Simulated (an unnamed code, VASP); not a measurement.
# Ba3V4O13 (C2/c): VASP beside the unnamed code, part 2 of 2

Aim: how closely do two programs agree when they are given the same cell, functional and k mesh? The structure shown is the start of the unnamed-code relaxation below; VASP solves that cell, so the two are compared at the walk's first step.

VASP 6.6.1 and the unnamed code.

So far: The starting structure; the unnamed code: relaxation, PBEsol.

**3. VASP: single point, PBEsol, start cell**

Level of this step: PBEsol, no spin polarisation; plane waves and PAW (Ba_sv, V_sv, O) (VASP).

The same cell, functional, mesh and smearing now go to VASP, with its own data sets.

Lines of VASP's logs that name or quote its potential files are left out.

Contents of INCAR:

```
SYSTEM = Ba3V4O13
PREC = Accurate
ENCUT = 520
EDIFF = 1E-06
NELM = 120
ISMEAR = -1
SIGMA = 0.01
LREAL = Auto
ALGO = Normal
GGA = PS
NBANDS = 188
LASPH = .TRUE.
LORBIT = 11
LWAVE = .FALSE.
LCHARG = .FALSE.
ISIF = 2
GGA_COMPAT = .FALSE.
EFERMI = MIDGAP
KPAR = 4
```

Contents of POSCAR:

```
Ba3V4O13
1.0
    8.0374900000     -4.4612830000      0.0000000000
    8.0374900000      4.4612830000      0.0000000000
   -3.8970000000      0.0000000000      9.4928690000
Ba V O
6 8 26
Direct
    0.8952935608      0.1047064264      0.2499999737
    0.1047064136      0.8952935736      0.7499999737
    0.6272368880      0.9658280640      0.8084805289
    0.0341719232      0.3727630992      0.6915194185
    0.3727630864      0.0341719360      0.1915194185
    0.9658280512      0.6272369008      0.3084805289
    0.5916845352      0.6316788725      0.8661590084
    0.3683211147      0.4083154520      0.6338409389
    0.4083154392      0.3683211275      0.1338409389
    0.6316788597      0.5916845480      0.3661590085
    0.8990728687      0.2828340102      0.9998670054
    0.7171659770      0.1009271185      0.5001329420
    0.1009271058      0.7171659898      0.0001329419
    0.2828339975      0.8990728814      0.4998670054
    0.4285595518      0.5714404354      0.7499999737
    0.5714404226      0.4285595646      0.2499999737
    0.0089142500      0.2808506093      0.1691542620
    0.7191493779      0.9910857372      0.3308456854
    0.9910857244      0.7191493907      0.8308456854
    0.2808505965      0.0089142628      0.6691542620
    0.8195972495      0.1404002690      0.9554437916
    0.8595997182      0.1804027377      0.5445561558
    0.1804027249      0.8595997310      0.0445561558
    0.1404002562      0.8195972623      0.4554437916
    0.0356519273      0.2230157544      0.8928308713
    0.7769842328      0.9643480600      0.6071690761
    0.9643480472      0.7769842456      0.1071690761
    0.2230157417      0.0356519401      0.3928308713
    0.5053468549      0.7233520917      0.4978307665
    0.2766478955      0.4946531323      0.0021691809
    0.4946531195      0.2766479083      0.5021691809
    0.7233520789      0.5053468677      0.9978307665
    0.8422426342      0.4822009280      0.4361851776
    0.5177990592      0.1577573531      0.0638147698
    0.7187242410      0.6153815607      0.7734359866
    0.4822009152      0.8422426469      0.9361851776
    0.6153815479      0.7187242538      0.2734359866
    0.2812757335      0.3846184394      0.2265639608
    0.3846184266      0.2812757462      0.7265639608
    0.1577573403      0.5177990720      0.5638147698
```

Contents of KPOINTS:

```
Automatic mesh
0
Gamma
4 4 3
0 0 0
```

Potentials, in the order of the species: Ba_sv, V_sv and O (PBE family, release 64).

The run is started by

```console
$ mpirun -np 4 vasp_std
```

Numbers of over 12 decimals in the logs are rounded to 6 here.

The log of the run:

```text
[banner, memory and clock lines left out]
running    4 mpi-ranks, on    1 nodes
[...]
|                                                                             |
|               ----> ADVICE to this user running VASP <----                  |
|                                                                             |
|     You enforced a specific xc type in the INCAR file but a different       |
|     [... a line on the potential file left out ...]
|     I HOPE YOU KNOW WHAT YOU ARE DOING!                                     |
|                                                                             |

 LDA part: xc-table for (Slater+PW92), standard interpolation
 POSCAR, INCAR and KPOINTS ok, starting setup
[...]
entering main loop
       N       E                     dE             d eps       ncg     rms          rms(c)
DAV:   1     0.377544784577E+04    0.37754E+04   -0.17492E+05  6992   0.166E+03
DAV:   2     0.293330928897E+02   -0.37461E+04   -0.36445E+04  7684   0.447E+02
DAV:   3    -0.411486200749E+03   -0.44082E+03   -0.43863E+03  7216   0.165E+02
DAV:   4    -0.426678628013E+03   -0.15192E+02   -0.15123E+02  8008   0.314E+01
[...]
DAV:  21    -0.334778880640E+03   -0.27236E-05   -0.46331E-05  8480   0.210E-02    0.208E-02
DAV:  22    -0.334778877948E+03    0.26921E-05   -0.11249E-05  7336   0.113E-02    0.452E-03
DAV:  23    -0.334778878329E+03   -0.38089E-06   -0.29461E-06  5056   0.536E-03
   1 F= -.33477888E+03 E0= -.33477888E+03  d E =0.000000E+00
```

Hardware: 4 MPI ranks of Intel Xeon Platinum 8375C at 2.90GHz (Ice Lake), shared host.

OUTCAR, selected parts (step 3):

```text
  Total       -7.9605587     -6.9412821     -5.6599628      0.0000000      0.0000000      0.6164207
  in kB      -18.7346864    -16.3358816    -13.3203753      0.0000000      0.0000000      1.4507084
  external PRESSURE =     -16.1303144 kB  Pullay stress =       0.0000000 kB

 POSITION                                       TOTAL-FORCE (eV/Angst)
 -----------------------------------------------------------------------------------
      7.06324     -3.52703      2.37322        -0.000000     -0.056203     -0.000000
      5.11474      3.52703      7.11965         0.000000      0.056203     -0.000000
      9.65359      1.51055      7.67480        -0.004603     -0.009415      0.032943
      0.57588      1.51055      6.56450         0.004603     -0.009415     -0.032943
      2.52438     -1.51055      1.81807         0.004603      0.009415     -0.032943
     11.60209     -1.51055      2.92837        -0.004603      0.009415      0.032943
      6.45735      0.17843      8.22233         0.061377      0.040354     -0.015876
      3.77213      0.17843      6.01697        -0.061377      0.040354      0.015876
      5.72063     -0.17843      1.27053        -0.061377     -0.040354      0.015876
      8.40585     -0.17843      3.47590         0.061377     -0.040354     -0.015876
      5.60308     -2.74922      9.49161        -0.041889     -0.080993     -0.046270
      4.62640     -2.74922      4.74770         0.041889     -0.080993      0.046270
      6.57490      2.74922      0.00126         0.041889      0.080993      0.046270
      7.55158      2.74922      4.74517        -0.041889      0.080993     -0.046270
[...]
-----------------------------------------------------------------------------------
    total drift:                                0.001368     -0.001547      0.006203

  FREE ENERGIE OF THE ION-ELECTRON SYSTEM (eV)
  ---------------------------------------------------
  free  energy   TOTEN  =      -334.7788783288 eV

  energy  without entropy=     -334.7788783288  energy(sigma->0) =     -334.77887833

[... 3 further parts left out ...]
[key lines of the parts left out:]
E-fermi :   1.6411
```

The run ends at a pressure of -1.61 GPa, with forces up to 0.18 eV/Å.

**4. Side by side**

Known differences besides the potentials themselves: the cutoff is 420 eV in the unnamed code and 520 eV in VASP (PREC = Accurate, projectors in real space); the unnamed code makes its cores anew for this functional, VASP keeps those of its PBE data sets. Total energies have different zeros and are not compared.

Forces on 10 of the 40 atoms, those with the largest forces and the largest differences (eV/Å; atoms numbered as in POSCAR):

```csv
atom,"unnamed code x, y, z","VASP x, y, z"
V7,"0.240, 0.099, -0.034","0.061, 0.040, -0.016"
V8,"-0.240, 0.099, 0.034","-0.061, 0.040, 0.016"
V10,"0.240, -0.099, -0.034","0.061, -0.040, -0.016"
O33,"-0.083, 0.292, -0.114","-0.034, 0.129, -0.044"
O34,"0.083, 0.292, 0.114","0.034, 0.129, 0.044"
O35,"-0.197, 0.164, 0.209","-0.086, 0.082, 0.102"
O37,"-0.197, -0.164, 0.209","-0.086, -0.082, 0.102"
O38,"0.197, -0.164, -0.209","0.086, -0.082, -0.102"
O39,"0.197, 0.164, -0.209","0.086, 0.082, -0.102"
O40,"0.083, -0.292, 0.114","0.034, -0.129, 0.044"
```

The forces differ by 74 meV/Å r.m.s., which is 104.2 % of the r.m.s. force of 0.071 eV/Å (both taken over all components).

**5. What came out**

- r.m.s. force difference (single point, PBEsol, start cell): 74 meV/Å

The r.m.s. force difference is 74 meV/Å (single point, PBEsol, start cell), beyond the 12 meV/Å picked in this series as the mark of a large difference. What causes the difference of the single point, PBEsol, start cell pair stays open here. How closely two codes agree says nothing of how well the functional describes the real material.

[Lines on the potential files, build, host, timing and source positions are cut from VASP's logs without a mark.]

[Logs are printed without paths, hosts, clocks, repeated set-up lines and the standing remarks that a program may print on its own settings, such as how far it seeks lower states.]

[Hosts, paths, dates, database ids (printed as entryN), source tags and the programs' standing remarks are cut or masked in the printed files.]

[VASP runs that did not converge can be left out without a line of their own.]
